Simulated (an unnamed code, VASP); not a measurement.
# Ni (Nickel): VASP beside the unnamed code

One calculation is typed for both programs; each brings its own data sets. How far apart do they land? The cell is taken from a series of runs on this material, whose earlier steps may have relaxed, scaled, displaced or heated it; both programs get it as it stands.

Program: the unnamed code. Level of theory: plane waves, with VASP 6.6.1 beside it; PBE. Results are calculated unless marked as measured.

### 1. Set-up

It takes space group Fm-3m (No. 225, cubic). Conventional cell: a = 3.524 Å, b = 3.524 Å, c = 3.524 Å, α = 90.00°, β = 90.00°, γ = 90.00°. Ni has 12 Ni at 2.49 Å nearest.

### 2. The unnamed code: relaxation of cell and atoms, PBE, pair 1

The unnamed code runs on its default PAW (the set named soft_2) files.

The relaxed volume is the usual yardstick between codes: in a stiff, nearly cubic crystal its relative difference is about their pressure difference at one cell divided by the bulk modulus.

The input, input.yaml:

```yaml
crystal:
  lattice:
    - [1.761935, 0.0, -1.761935]
    - [1.761935, -1.761935, 0.0]
    - [-1.761935, -1.761935, -3.52387]
  atoms:
    - { symbol: Ni, position: [0.0, 0.5, 0.5], spin: -0.26 }
    - { symbol: Ni, position: [0.0, 0.0, 0.0], spin: 0.26 }
kpoints:
  mp_grid: { grid: [21, 21, 21] }
hamiltonian:
  xc: pbe
scf:
  occupations: { method: gaussian, width: 0.1 }
output:
  forces: true
  stress: true
  eigenvalues: true
  populations: true
magnetization:
  spin_polarized: true
relax:
  adjacent_minimum: "off"
  f_tol: 0.005
  max_steps: 80
  cell: { stress_tol: 0.05 }
```

Started as:

```bash
$ dft run input.yaml --threads 4 --pin off --max-ram 7168MiB --backend cpu --events-out ev --progress --plain --runs-dir out
```

Numbers of over 12 decimals in the logs are rounded to 6 here.

Output:

```text
Engine: dft, aarch64-unknown-linux-gnu
Pseudopotentials: kind: paw
Pseudopotential: Ni, paw, valence charge 18, recommended cutoff 420 eV (normal), Ni.paw
Functional definition: PBE
  parameter kappa = 0.804
  parameter beta = 0.066725
  exchange = pbe_x(kappa = kappa, mu = beta*pi^2/3)
  correlation = pbe_c(beta = beta)
Crystal: 2 atoms, lattice volume = 21.879 Å³
Basis set: ecut = 420 eV, 391 PW (Γ), exchange–correlation on 36×36×60 points (8 copies of the dense FFT grid, shifted against one another)
Bands: 23, of which v1, the nominal top of the filled ones, is band 18 counted from 1 (17 counted from 0)
Symmetry: 12 space group operations
Space group: R-3m (ITA 166), of the structure as read, at distance tolerance 2.8e-5 Å
Magnetic group: BNS 166.102 (UNI 1332), of the structure as read, at distance tolerance 2.8e-5 Å
k-points: 891 of 9261
Non-local potential: Ni, projectors of the file, l = 0: 3, l = 1: 2, l = 2: 3, l = 3: 1
PAW form: soft (Blöchl's): semilocal exchange-correlation on the pseudo side does not see the compensation charge
PAW one-centre angular grid: Ni, 590 points (default); XC on 64 Gauss nodes
Initial density: superposition of atomic densities (chi_scale 0.1, normalization cell)
Starting moments: Σ|m| = 0.52 μB on 2 of 2 sites
Starting magnetic order: antiferromagnet; a translation exchanges its spin sublattices: spin-degenerate at every k-point
Initial wavefunctions: pseudopotential atomic-orbital guess
Functional: x = pbe(κ = 0.804, μ = 0.219515), c = pbe(β = 0.066725)
iter 1 solved again at ethr=2.70e-3 eV; its pass at ethr=3.10e-3 eV (dr2=9.71e-1 eV) is discarded
SCF iter   1: F=—  HF=-11677.689315 eV  |F-HF|=—  |Δ(HF+E_count)|=         —  Δρ=4.43e-2 (↑4.43e-2 ↓4.43e-2)  dr2=9.70e-1  dr2_m=2.37e-2  M=0.000 μB ∫|m|=0.551 μB  β_m=0.30  ethr=2.70e-3  ⟨swp⟩=1.0  Hψ=101942  notcnv=0
Mixer restart at iter 1: flushing history
preconditioner: auto → none  [metal: Δε(μ)=0.000 eV  Ē_g=9.394 eV  σ=0.100 eV  W_gap=0.00  n_scr=8 (ndim 8)  ℏωp=35.5 eV  f_vac=0.000  D(μ)=7.08/eV (n_scr^D=140)  sad-step TF]
SCF iter   2: F=—  HF=-11677.615076 eV  |F-HF|=—  |Δ(HF+E_count)|=   7.42e-2  Δρ=1.54e-2 (↑1.54e-2 ↓1.54e-2)  dr2=3.00e-2  dr2_m=1.51e-2  M=0.000 μB ∫|m|=0.562 μB  β_m=0.29  ethr=2.70e-3  ⟨swp⟩=2.0  Hψ=30951  notcnv=0
SCF iter   3: F=—  HF=-11678.168505 eV  |F-HF|=—  |Δ(HF+E_count)|=         —  Δρ=1.97e-2 (↑1.97e-2 ↓1.97e-2)  dr2=5.22e-2  dr2_m=4.27e-2  M=0.000 μB ∫|m|=0.672 μB  β_m=0.29  ethr=8.35e-5  ⟨swp⟩=2.0  Hψ=39198  notcnv=0  defer=295
Mixer restart at iter 3: flushing history
SCF iter   4: F=—  HF=-11678.619447 eV  |F-HF|=—  |Δ(HF+E_count)|=   4.51e-1  Δρ=1.29e-2 (↑1.29e-2 ↓1.29e-2)  dr2=2.13e-2  dr2_m=2.00e-2  M=0.000 μB ∫|m|=0.666 μB  β_m=0.57  ethr=8.35e-5  ⟨swp⟩=2.3  Hψ=36699  notcnv=0  defer=297
SCF iter   5: F=—  HF=-11679.276237 eV  |F-HF|=—  |Δ(HF+E_count)|=   6.57e-1  Δρ=1.31e-2 (↑1.31e-2 ↓1.31e-2)  dr2=8.82e-2  dr2_m=2.28e-4  M=0.000 μB ∫|m|=0.637 μB  β_m=0.77  ethr=5.91e-5  ⟨swp⟩=2.1  Hψ=38898  notcnv=0  defer=310
SCF iter   6: F=—  HF=-11679.355083 eV  |F-HF|=—  |Δ(HF+E_count)|=   7.88e-2  Δρ=9.38e-3 (↑9.38e-3 ↓9.38e-3)  dr2=3.69e-2  dr2_m=9.04e-4  M=0.000 μB ∫|m|=0.624 μB  β_m=0.67  ethr=5.91e-5  ⟨swp⟩=2.0  Hψ=43231  notcnv=0  defer=351
SCF iter   7: F=—  HF=-11679.344698 eV  |F-HF|=—  |Δ(HF+E_count)|=   1.04e-2  Δρ=2.45e-3 (↑2.45e-3 ↓2.45e-3)  dr2=9.99e-4  dr2_m=5.96e-4  M=0.000 μB ∫|m|=0.614 μB  β_m=0.84  ethr=5.91e-5  ⟨swp⟩=2.2  Hψ=35509  notcnv=0  defer=361
SCF iter   8: F=—  HF=-11679.344131 eV  |F-HF|=—  |Δ(HF+E_count)|=   5.68e-4  Δρ=8.84e-4 (↑8.84e-4 ↓8.84e-4)  dr2=1.45e-4  dr2_m=1.10e-4  M=0.000 μB ∫|m|=0.605 μB  β_m=0.87  ethr=2.78e-6  ⟨swp⟩=2.2  Hψ=32702  notcnv=0  defer=378
SCF iter   9: F=—  HF=-11679.344097 eV  |F-HF|=—  |Δ(HF+E_count)|=   3.34e-5  Δρ=3.37e-4 (↑3.37e-4 ↓3.37e-4)  dr2=3.54e-5  dr2_m=1.13e-5  M=0.000 μB ∫|m|=0.601 μB  β_m=0.94  ethr=4.03e-7  ⟨swp⟩=1.1  Hψ=22073  notcnv=0  defer=380
SCF iter  10: F=—  HF=-11679.344090 eV  |F-HF|=—  |Δ(HF+E_count)|=   7.13e-6  Δρ=4.65e-5 (↑4.65e-5 ↓4.65e-5)  dr2=6.70e-7  dr2_m=1.52e-7  M=0.000 μB ∫|m|=0.600 μB  β_m=0.97  ethr=9.85e-8  ⟨swp⟩=2.2  Hψ=25583  notcnv=0  defer=378
SCF iter  11: F=—  HF=-11679.344090 eV  |F-HF|=—  |Δ(HF+E_count)|=   5.01e-8  Δρ=3.46e-6 (↑3.46e-6 ↓3.46e-6)  dr2=1.40e-9  dr2_m=9.93e-10  M=0.000 μB ∫|m|=0.599 μB  β_m=0.98  ethr=1.86e-9  ⟨swp⟩=2.5  Hψ=32200  notcnv=0  defer=378
SCF iter  12: F=-11679.344090 eV  HF=-11679.344090 eV  |F-HF|=1.34e-9  |Δ(HF+E_count)|=   1.04e-9  Δρ=1.88e-6 (↑1.88e-6 ↓1.88e-6)  dr2=1.66e-9  dr2_m=4.86e-11  M=0.000 μB ∫|m|=0.599 μB  ethr=3.88e-12  ⟨swp⟩=3.3  Hψ=67426  notcnv=0
SCF 1 converged in 12 iterations: F = -11679.344090 eV  dr2 = 1.66e-9
  greatest PAW one-centre occupation: 1.001 electrons in one spin orbital (limit 2), on the Ni atom at site 1 (counted from 0), in its partial waves of l = 1
[...]
SCF iter   8: F=—  HF=-11679.345229 eV  |F-HF|=—  |Δ(HF+E_count)|=   1.32e-7  Δρ=1.03e-5 (↑1.03e-5 ↓1.03e-5)  dr2=5.39e-8  dr2_m=2.41e-10  M=0.000 μB ∫|m|=0.590 μB  β_m=0.94  ethr=9.85e-10  ⟨swp⟩=2.0  Hψ=28970  notcnv=0
SCF iter   9: F=-11679.345229 eV  HF=-11679.345229 eV  |F-HF|=3.75e-9  |Δ(HF+E_count)|=   4.11e-8  Δρ=3.07e-6 (↑3.07e-6 ↓3.07e-6)  dr2=4.82e-9  dr2_m=6.59e-11  M=0.000 μB ∫|m|=0.590 μB  ethr=1.50e-10  ⟨swp⟩=2.3  Hψ=66116  notcnv=0
SCF 3 converged in 9 iterations: F = -11679.345229 eV  dr2 = 4.82e-9
relax step   3: F+E_penalty+E_count = -11679.34522863 eV  Δ(F+E_penalty+E_count) = -3.165e-4 eV  max|allowed force component| = 1.405e-45 eV/Å  Δτ_max = 0.0000 Å  P = +0.028 GPa  Ω = 21.692 Å³  energy of the carried Pulay correction = +6.383e-5 eV  (9 SCF iters, dr2 threshold 2.00e-7 eV, accepted)
[...]
relax step   4: F+E_penalty+E_count = -11679.34522819 eV  Δ(F+E_penalty+E_count) = +4.442e-7 eV  max|allowed force component| = 2.248e-44 eV/Å  Δτ_max = 0.0000 Å  P = +0.001 GPa  Ω = 21.695 Å³  energy of the carried Pulay correction = +6.278e-5 eV  (6 SCF iters, dr2 threshold 7.75e-9 eV, accepted)
[...]
relax step   5: F+E_penalty+E_count = -11679.34515791 eV  Δ(F+E_penalty+E_count) = +7.028e-5 eV  max|allowed force component| = 2.248e-44 eV/Å  Δτ_max = 0.0000 Å  P = +0.008 GPa  Ω = 21.695 Å³  stress off target by 8.63e-3 GPa  SCF on the basis re-selected at this cell (its energy is not comparable with the rows above)  (9 SCF iters)
basis re-selected at this cell: Δ(F+E_penalty+E_count) = +7.028e-5 eV, ΔP = +0.007 GPa vs the last step (what re-selecting the basis moved, of the pressure what is left beyond the Pulay correction that the steps carried, after the strain that the cell walked since its last selection, with what the two solves' SCF thresholds leave and, on support functions, any second-order correction that the steps lacked; it is no m [...]
SCF converged after 9 iterations
Magnetization: 0.0000 μB (18.0000 up, 18.0000 down)
Absolute magnetization: 0.5906 μB (∫|ρ↑−ρ↓|, with the PAW one-centre terms)
Spin contamination: 0.2157 ħ² per cell (⟨S²⟩ above its minimum at these occupations)
Per-site moments (μB) at R_I (Å): [(-0.287874, 1.023867), (0.287874, 1.023867)]
Free energy (F): -11679.345158 eV
Harris-Foulkes:  -11679.345158 eV  (|F-HF|=5.46e-12)
Internal energy: -11679.315559 eV  (E = F + TS)
E sigma→0 (E₀):  -11679.330358 eV
Entropy (-TS):   -0.029599 eV (-14.800 meV/atom)
Fermi energy:    18.080880 eV
--- Per-component energies (eV) ---
  E_band       = -565.333185
  E_kinetic    = 564.704629
  E_local      = -6866.051802  (includes V_loc(G=0)·N_el)
  E_nonlocal   = 1271.537500
  E_hartree    = 2867.041854
  E_xc         = -169.628819
  E_vxc        = -218.740440  (∫ρ·V_xc dr)
  E_paw        = -3259.629137  (= ΣΔE_a)
  E_vpaw       = -1050.868045  (= ΣTr[D̂ρ^β])
  E_aug_tail   = 0.001142  (compensation charges beyond the density's cutoff)
  E_ewald      = -6087.290925
  E_smearing   = -0.029599  (= −TS)
  E_closure    = -0.000000  (closes the sum)
  Σ components = -11679.345158   (vs F -11679.345158, Δ=0.00e0)
--- Forces (eV/Å), atoms counted from 1 ---
  atom   1  Ni     0.00000000     0.00000000     0.00000000
  atom   2  Ni     0.00000000    -0.00000000    -0.00000000
  max |Σ_I F_I| component: 5.22e-28 eV/Å
--- Stress (GPa, compression-positive) ---
        0.008393      -0.000239      -0.000239
       -0.000239       0.008393      -0.000239
       -0.000239      -0.000239       0.008393
  P = ⅓ Tr σ = 0.0084 GPa (0.084 kbar)
--- Band table (eV; the first three rows and the last of 1782) ---
  k-point 0 ↑: bands = [... 14 lower, 16.2763, 17.3089, 17.3089, 17.7888, 18.0563, 18.0563, 24.0535, 40.2656, ... 1 higher]
  k-point 1 ↑: bands = [... 14 lower, 16.2816, 17.3065, 17.3065, 17.7018, 18.0478, 18.0478, 24.1942, 40.2836, ... 1 higher]
  k-point 2 ↑: bands = [... 14 lower, 16.2972, 17.2997, 17.2997, 17.4678, 18.0228, 18.0228, 24.5917, 40.3376, ... 1 higher]
  k-point 890 ↓: bands = [... 14 lower, 17.1006, 17.1310, 17.8011, 18.0101, 23.1475, 23.1906, 25.2140, 25.4079, ... 1 higher]
--- Relaxed structure (4 steps of the walk, 4 accepted, 1 SCFs on fresh bases) ---
  F+E_penalty+E_count = -11679.34515791 eV   max|allowed force component| = 2.248e-44 eV/Å   (the final SCF, on the basis selected at the relaxed cell)
  cell:  # Å, volume = 21.6953 Å³
    - [1.755111, 0.0, -1.755111]
    - [1.755111, -1.755111, 4.336808689942018e-19]
    - [-1.762621, -1.762621, -3.517732]
  atoms:
    - { symbol: Ni, position: [-1.1102230246251565e-16, 0.5, 0.500000] }
    - { symbol: Ni, position: [-1.1102230246251565e-16, 0.0, 0.0] }
--- Löwdin populations: 2 sites ---
  site symbol       q [e]    m [muB]
     0     Ni     17.7805    -0.2755
     1     Ni     17.7805     0.2755
  spilling = 0.012192 (of n_electrons = 36.000000)
```

Run time: 43 s. Hardware: 4 threads of Arm Neoverse V2, shared host; peak memory 0.88 GiB.

[end of part 1 of 2]

[Lines on the potential files, build, host, timing and source positions are cut from VASP's logs without a mark.]

[Logs are printed without paths, hosts, clocks, repeated set-up lines and the standing remarks that a program may print on its own settings, such as how far it seeks lower states.]

[Hosts, paths, dates, database ids (printed as entryN), source tags and the programs' standing remarks are cut or masked in the printed files.]

[VASP runs that did not converge can be left out without a line of their own.]
